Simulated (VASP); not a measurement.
# RuSe2 (Pa-3) in VASP: single point with PBE

Aim: the single point of RuSe2 with PBE.

Program: VASP 6.6.1. These are calculated values, not measurements. Logs are shortened: lines on timing, memory, paths and dates and some standing lists are left out, and cuts for length are marked.

### 1 The crystal as given

Symmetry: Pa-3, No. 205, cubic system. Conventional cell: a = 5.998 Å, b = 5.998 Å, c = 5.998 Å, α = 90.00°, β = 90.00°, γ = 90.00°. Ru (site symmetry -3) has 6 Se at 2.49 Å as nearest neighbours. Se (site symmetry 3) is surrounded by 3 Ru at 2.49 Å and 1 Se at 2.51 Å.

### 2 Single point, PBE

INCAR reads:

```
ALGO = Fast ; EDIFF = 1E-7
ENCUT = 520 ; GGA = PE
ISIF = 2 ; ISMEAR = 0
LASPH = True ; LCHARG = False
LREAL = False ; LWAVE = False
NBANDS = 64 ; NELM = 100
PREC = Accurate ; SIGMA = 0.02
```

KPOINTS reads:

```
k-points
0
Gamma
  6 6 6
```

POSCAR reads:

```
RuSe2
1.0
    5.9977225519      0.0000000000      0.0000000000
    0.0000000000      5.9977225519      0.0000000000
    0.0000000000      0.0000000000      5.9977225519
Ru Se
4 8
Direct
    0.0000000000      0.0000000000      0.0000000000
    0.5000000000      0.0000000000      0.5000000000
    0.5000000000      0.5000000000      0.0000000000
    0.0000000000      0.5000000000      0.5000000000
    0.3791477701      0.3791477701      0.3791477701
    0.1208522299      0.6208522299      0.8791477701
    0.8791477701      0.1208522299      0.6208522299
    0.6208522299      0.8791477701      0.1208522299
    0.6208522299      0.6208522299      0.6208522299
    0.8791477701      0.3791477701      0.1208522299
    0.1208522299      0.8791477701      0.3791477701
    0.3791477701      0.1208522299      0.8791477701
```

Potentials or basis: VASP PAW PBE potentials, release 64 (Ru_pv, Se).

On the command line:

```
cat potpaw_PBE.64/Ru_pv/POTCAR potpaw_PBE.64/Se/POTCAR > POTCAR
mpirun -np 1 vasp_std > vasp.out
```

OUTCAR:

```text
EDIFF = 1E-7
   ENCUT = 520
   GGA = PE
   ISIF = 2
   ISMEAR = 0
   LASPH = True
   LREAL = False
   NELM = 100
   PREC = Accurate

 ion  position               nearest neighbor table
   1  0.000  0.000  0.000-   6 2.49   7 2.49   8 2.49  10 2.49  11 2.49  12 2.49
   2  0.500  0.000  0.500-   5 2.49   7 2.49   8 2.49   9 2.49  11 2.49  12 2.49
   3  0.500  0.500  0.000-   5 2.49   6 2.49   8 2.49   9 2.49  10 2.49  12 2.49
   4  0.000  0.500  0.500-   5 2.49   6 2.49   7 2.49   9 2.49  10 2.49  11 2.49
   5  0.379  0.379  0.379-   2 2.49   3 2.49   4 2.49   9 2.51
   6  0.121  0.621  0.879-   1 2.49   3 2.49   4 2.49  10 2.51
   7  0.879  0.121  0.621-   1 2.49   2 2.49   4 2.49  11 2.51
   8  0.621  0.879  0.121-   1 2.49   2 2.49   3 2.49  12 2.51
   9  0.621  0.621  0.621-   2 2.49   3 2.49   4 2.49   5 2.51
  10  0.879  0.379  0.121-   1 2.49   3 2.49   4 2.49   6 2.51
  11  0.121  0.879  0.379-   1 2.49   2 2.49   4 2.49   7 2.51
  12  0.379  0.121  0.879-   1 2.49   2 2.49   3 2.49   8 2.51

  LATTYP: Found a simple cubic cell.
 ALAT       =     5.9977225519

  Lattice vectors:

 A1 = (   5.9977225519,   0.0000000000,   0.0000000000)
 A2 = (   0.0000000000,   5.9977225519,   0.0000000000)
 A3 = (   0.0000000000,   0.0000000000,   5.9977225519)

Analysis of symmetry for initial positions (statically):
=====================================================================
 Subroutine PRICEL returns:
 Original cell was already a primitive cell.

 Routine SETGRP: Setting up the symmetry group for a
 simple cubic supercell.

 Subroutine GETGRP returns: Found 24 space group operations
 (whereof  6 operations were pure point group operations)
 out of a pool of 48 trial point group operations.

The static configuration has the point symmetry S_6 .
 The point group associated with its full space group is T_h .

Analysis of symmetry for dynamics (positions and initial velocities):
=====================================================================
 Subroutine PRICEL returns:
 Original cell was already a primitive cell.

 Routine SETGRP: Setting up the symmetry group for a
 simple cubic supercell.

 Subroutine GETGRP returns: Found 24 space group operations
 (whereof  6 operations were pure point group operations)
 out of a pool of 48 trial point group operations.

The dynamic configuration has the point symmetry S_6 .
 The point group associated with its full space group is T_h .

 Subroutine INISYM returns: Found 24 space group operations
 (whereof  6 operations are pure point group operations),
 and found     1 'primitive' translations

----------------------------------------------------------------------------------------

                                     Primitive cell

  volume of cell :     215.7541

  direct lattice vectors                    reciprocal lattice vectors
     5.997722552  0.000000000  0.000000000     0.166729953  0.000000000  0.000000000
     0.000000000  5.997722552  0.000000000     0.000000000  0.166729953  0.000000000
     0.000000000  0.000000000  5.997722552     0.000000000  0.000000000  0.166729953

  length of vectors
     5.997722552  5.997722552  5.997722552     0.166729953  0.166729953  0.166729953

  position of ions in fractional coordinates (direct lattice)
     0.000000000  0.000000000  0.000000000
     0.500000000  0.000000000  0.500000000
     0.500000000  0.500000000  0.000000000
     0.000000000  0.500000000  0.500000000
     0.379147770  0.379147770  0.379147770
     0.120852230  0.620852230  0.879147770
     0.879147770  0.120852230  0.620852230
     0.620852230  0.879147770  0.120852230
     0.620852230  0.620852230  0.620852230
     0.879147770  0.379147770  0.120852230
     0.120852230  0.879147770  0.379147770
     0.379147770  0.120852230  0.879147770

  ion indices of the primitive-cell ions
   primitive index   ion index
                 1           1
                 2           2
                 3           3
                 4           4
                 5           5
                 6           6
                 7           7
                 8           8
                 9           9
                10          10
                11          11
                12          12

----------------------------------------------------------------------------------------

 KPOINTS: k-points

Automatic generation of k-mesh.
 Grid dimensions read from file:
 generate k-points for:    6    6    6

 Generating k-lattice:

  Cartesian coordinates                     Fractional coordinates (reciprocal lattice)
     0.027788326  0.000000000  0.000000000     0.166666667  0.000000000  0.000000000
     0.000000000  0.027788326  0.000000000     0.000000000  0.166666667  0.000000000
     0.000000000  0.000000000  0.027788326     0.000000000  0.000000000  0.166666667

  Length of vectors
     0.027788326  0.027788326  0.027788326

  Shift w.r.t. Gamma in fractional coordinates (k-lattice)
     0.000000000  0.000000000  0.000000000

 Subroutine IBZKPT returns following result:
 ===========================================

 Found     24 irreducible k-points:

 Following reciprocal coordinates:
            Coordinates               Weight
  0.000000  0.000000  0.000000      1.000000
  0.166667  0.000000  0.000000      6.000000
  0.333333  0.000000  0.000000      6.000000
  0.500000  0.000000  0.000000      3.000000
  0.166667  0.166667  0.000000     12.000000
  0.333333  0.166667  0.000000     12.000000
[... 16 lines left out ...]
  0.500000  0.500000  0.333333      6.000000
  0.500000  0.500000  0.500000      1.000000
   k-points           NKPTS =     24   k-points in BZ     NKDIM =     24   number of bands    NBANDS=     64
   number of dos      NEDOS =    301   number of ions     NIONS =     12
   total plane-waves  NPLWV = 110592
   dimension x,y,z NGX =    48 NGY =   48 NGZ =   48
   dimension x,y,z NGXF=    96 NGYF=   96 NGZF=   96
   ions per type =               4   8
   NGX,Y,Z   is equivalent  to a cutoff of  13.30, 13.30, 13.30 a.u.
   NGXF,Y,Z  is equivalent  to a cutoff of  26.61, 26.61, 26.61 a.u.
 SYSTEM =  unknown system
   PREC   = accura    normal or accurate (medium, high low for compatibility)
   ISTART =      0    job   : 0-new  1-cont  2-samecut
   ICHARG =      2    charge: 1-file 2-atom 10-const
   ISPIN  =      1    spin polarized calculation?
   LNONCOLLINEAR =      F non collinear calculations
   LSORBIT =      F    spin-orbit coupling
   LASPH  =      T    aspherical Exc in radial PAW
   ENCUT  =  520.0 eV  38.22 Ry    6.18 a.u.  11.15 11.15 11.15*2*pi/ulx,y,z
   NELM   =    100;   NELMIN=  2; NELMDL= -5     # of ELM steps
   EDIFF  = 0.1E-06   stopping-criterion for ELM
   LREAL  =      F    real-space projection
   EDIFFG = 0.1E-05   stopping-criterion for IOM
   NSW    =      0    number of steps for IOM
   IBRION =     -1    ionic relax: 0-MD 1-quasi-New 2-CG
   NFREE  =      0    steps in history (QN), initial steepest desc. (CG)
   ISIF   =      2    stress and relaxation
   ISYM   =      2    0-nonsym 1-usesym 2-fastsym
   POTIM  = 0.5000    time-step for ionic-motion
   TEBEG  =    0.0;   TEEND  =   0.0 temperature during run
   PSTRESS=    0.0 pullay stress
   NELECT =     104.0000    total number of electrons
   NUPDOWN=      -1.0000    fix difference up-down
   EMIN   =  10.00;   EMAX   =-10.00  energy-range for DOS
   EFERMI =   0.00;   METHOD = LEGACY
   ISMEAR =     0;   SIGMA  =   0.02  broadening in eV -4-tet -1-fermi 0-gaus
   EFERMI_NEDOS =   21; number of points for ismear=-14 and -15
   IALGO  =     68    algorithm
   IMIX   =      4    mixing-type and parameters
     AMIX     =   0.40;   BMIX     =  1.00
     AMIX_MAG =   1.60;   BMIX_MAG =  1.00
  volume/ion in A,a.u.               =      17.98       121.33
  Fermi-wavevector in a.u.,A,eV,Ry     =   1.283609  2.425670 22.417683  1.647653
  Thomas-Fermi vector in A             =   2.415852
   LORBIT       =      0    0 simple, 1 ext, 2 COOP (PROOUT), +10 PAW based schemes
   GGA     = PE    functional components
   LHFCALC =     F    Hartree Fock is set to
   AEXX    =    0.0000 exact exchange contribution
   IVDW    =     0    specifies the selected vdW correction
   LEPSILON=     F    determine dielectric tensor
   LRPA    =     F    only Hartree local field effects (RPA)
 non-spin polarized calculation
 RMM-DIIS sequential band-by-band and
 Gauss-broadening in eV      SIGMA  =   0.02
  energy-cutoff  :      520.00
  volume of cell :      215.75
 maximum number of plane-waves:      5846
 NGX is ok and might be reduce to    48
   NGX = 23   NGY = 23   NGZ = 23

 number of electron     103.9999988 magnetization

 Free energy of the ion-electron system (eV)
  ---------------------------------------------------
  ext. energy  EPLUGINS =         0.00000000
  ---------------------------------------------------
  free energy    TOTEN  =       -69.94610845 eV

  energy without entropy =      -69.94610845  energy(sigma->0) =      -69.94610845

 E-fermi :   6.9907     XC(G=0): -11.3497

 val. band max:        6.8846392192   @ k =   0.3333   0.0000   0.0000
 cond. band min:       7.1800799609   @ k =   0.0000   0.0000   0.0000
 fundamental gap:      0.2954407417
 Fermi energy:         6.9907493992

 k-point     1 :       0.0000    0.0000    0.0000
  band No.  band energies     occupation
      1     -34.9992      2.00000
      2     -34.9992      2.00000
      3     -34.9992      2.00000
      4     -34.9941      2.00000
      5     -34.9941      2.00000
      6     -34.9927      2.00000
[... 56 lines left out ...]
     63      11.6261      0.00000
     64      11.6261      0.00000

 k-point     2 :       0.1667    0.0000    0.0000
  band No.  band energies     occupation
      1     -34.9988      2.00000
      2     -34.9988      2.00000
      3     -34.9988      2.00000
      4     -34.9944      2.00000
      5     -34.9940      2.00000
      6     -34.9930      2.00000
[... 1530 lines left out ...]
     63      10.3687      0.00000
     64      10.3687      0.00000

------------------------ aborting loop because EDIFF is reached ----------------------------------------

  FORCE on cell =-STRESS in cart. coord.  units (eV):
  Direction    XX          YY          ZZ          XY          YZ          ZX
  --------------------------------------------------------------------------------------
  -------------------------------------------------------------------------------------
  Total        0.1393116      0.1393116      0.1393116      0.0000000      0.0000000      0.0000000
  in kB        1.0345196      1.0345196      1.0345196      0.0000000      0.0000000      0.0000000
  external PRESSURE =       1.0345196 kB  Pullay stress =       0.0000000 kB

 VOLUME and BASIS-vectors are now :
 -----------------------------------------------------------------------------
  energy-cutoff  :      520.00
  volume of cell :      215.75
      direct lattice vectors                 reciprocal lattice vectors
     5.997722552  0.000000000  0.000000000     0.166729953  0.000000000  0.000000000
     0.000000000  5.997722552  0.000000000     0.000000000  0.166729953  0.000000000
     0.000000000  0.000000000  5.997722552     0.000000000  0.000000000  0.166729953

 POSITION                                       TOTAL-FORCE (eV/Angst)
 -----------------------------------------------------------------------------------
      0.00000      0.00000      0.00000        -0.000000     -0.000000     -0.000000
      2.99886      0.00000      2.99886        -0.000000     -0.000000     -0.000000
      2.99886      2.99886      0.00000        -0.000000     -0.000000     -0.000000
      0.00000      2.99886      2.99886        -0.000000     -0.000000     -0.000000
      2.27402      2.27402      2.27402        -0.002385     -0.002385     -0.002385
      0.72484      3.72370      5.27288         0.002385      0.002385     -0.002385
      5.27288      0.72484      3.72370        -0.002385      0.002385      0.002385
      3.72370      5.27288      0.72484         0.002385     -0.002385      0.002385
      3.72370      3.72370      3.72370         0.002385      0.002385      0.002385
      5.27288      2.27402      0.72484        -0.002385     -0.002385      0.002385
      0.72484      5.27288      2.27402         0.002385     -0.002385     -0.002385
      2.27402      0.72484      5.27288        -0.002385      0.002385     -0.002385
 -----------------------------------------------------------------------------------
    total drift:                                0.000000      0.000000     -0.000000

  FREE ENERGIE OF THE ION-ELECTRON SYSTEM (eV)
  ---------------------------------------------------
  free  energy   TOTEN  =       -69.9461084452 eV

  energy  without entropy=      -69.9461084452  energy(sigma->0) =      -69.94610845
```

Wall time 5.1 min (1 thread of Intel Xeon Platinum 8488C (Sapphire Rapids), shared host); peak memory 0.46 GiB.

Results:

| Quantity | Value |
| --- | --- |
| Free energy | -69.9461 eV |
| Pressure | 0.1 GPa |
| Largest force | 0.004 eV/Å |
| Band gap on the k mesh | 0.30 eV, indirect (least direct gap 0.61 eV) |

Forces on the atoms (eV/Å):
```
Ru   0.000  0.000  0.000
Ru   0.000  0.000  0.000
Ru   0.000  0.000  0.000
Ru   0.000  0.000  0.000
Se  -0.002 -0.002 -0.002
Se   0.002  0.002 -0.002
Se  -0.002  0.002  0.002
Se   0.002 -0.002  0.002
Se   0.002  0.002  0.002
Se  -0.002 -0.002  0.002
Se   0.002 -0.002 -0.002
Se  -0.002  0.002 -0.002
```
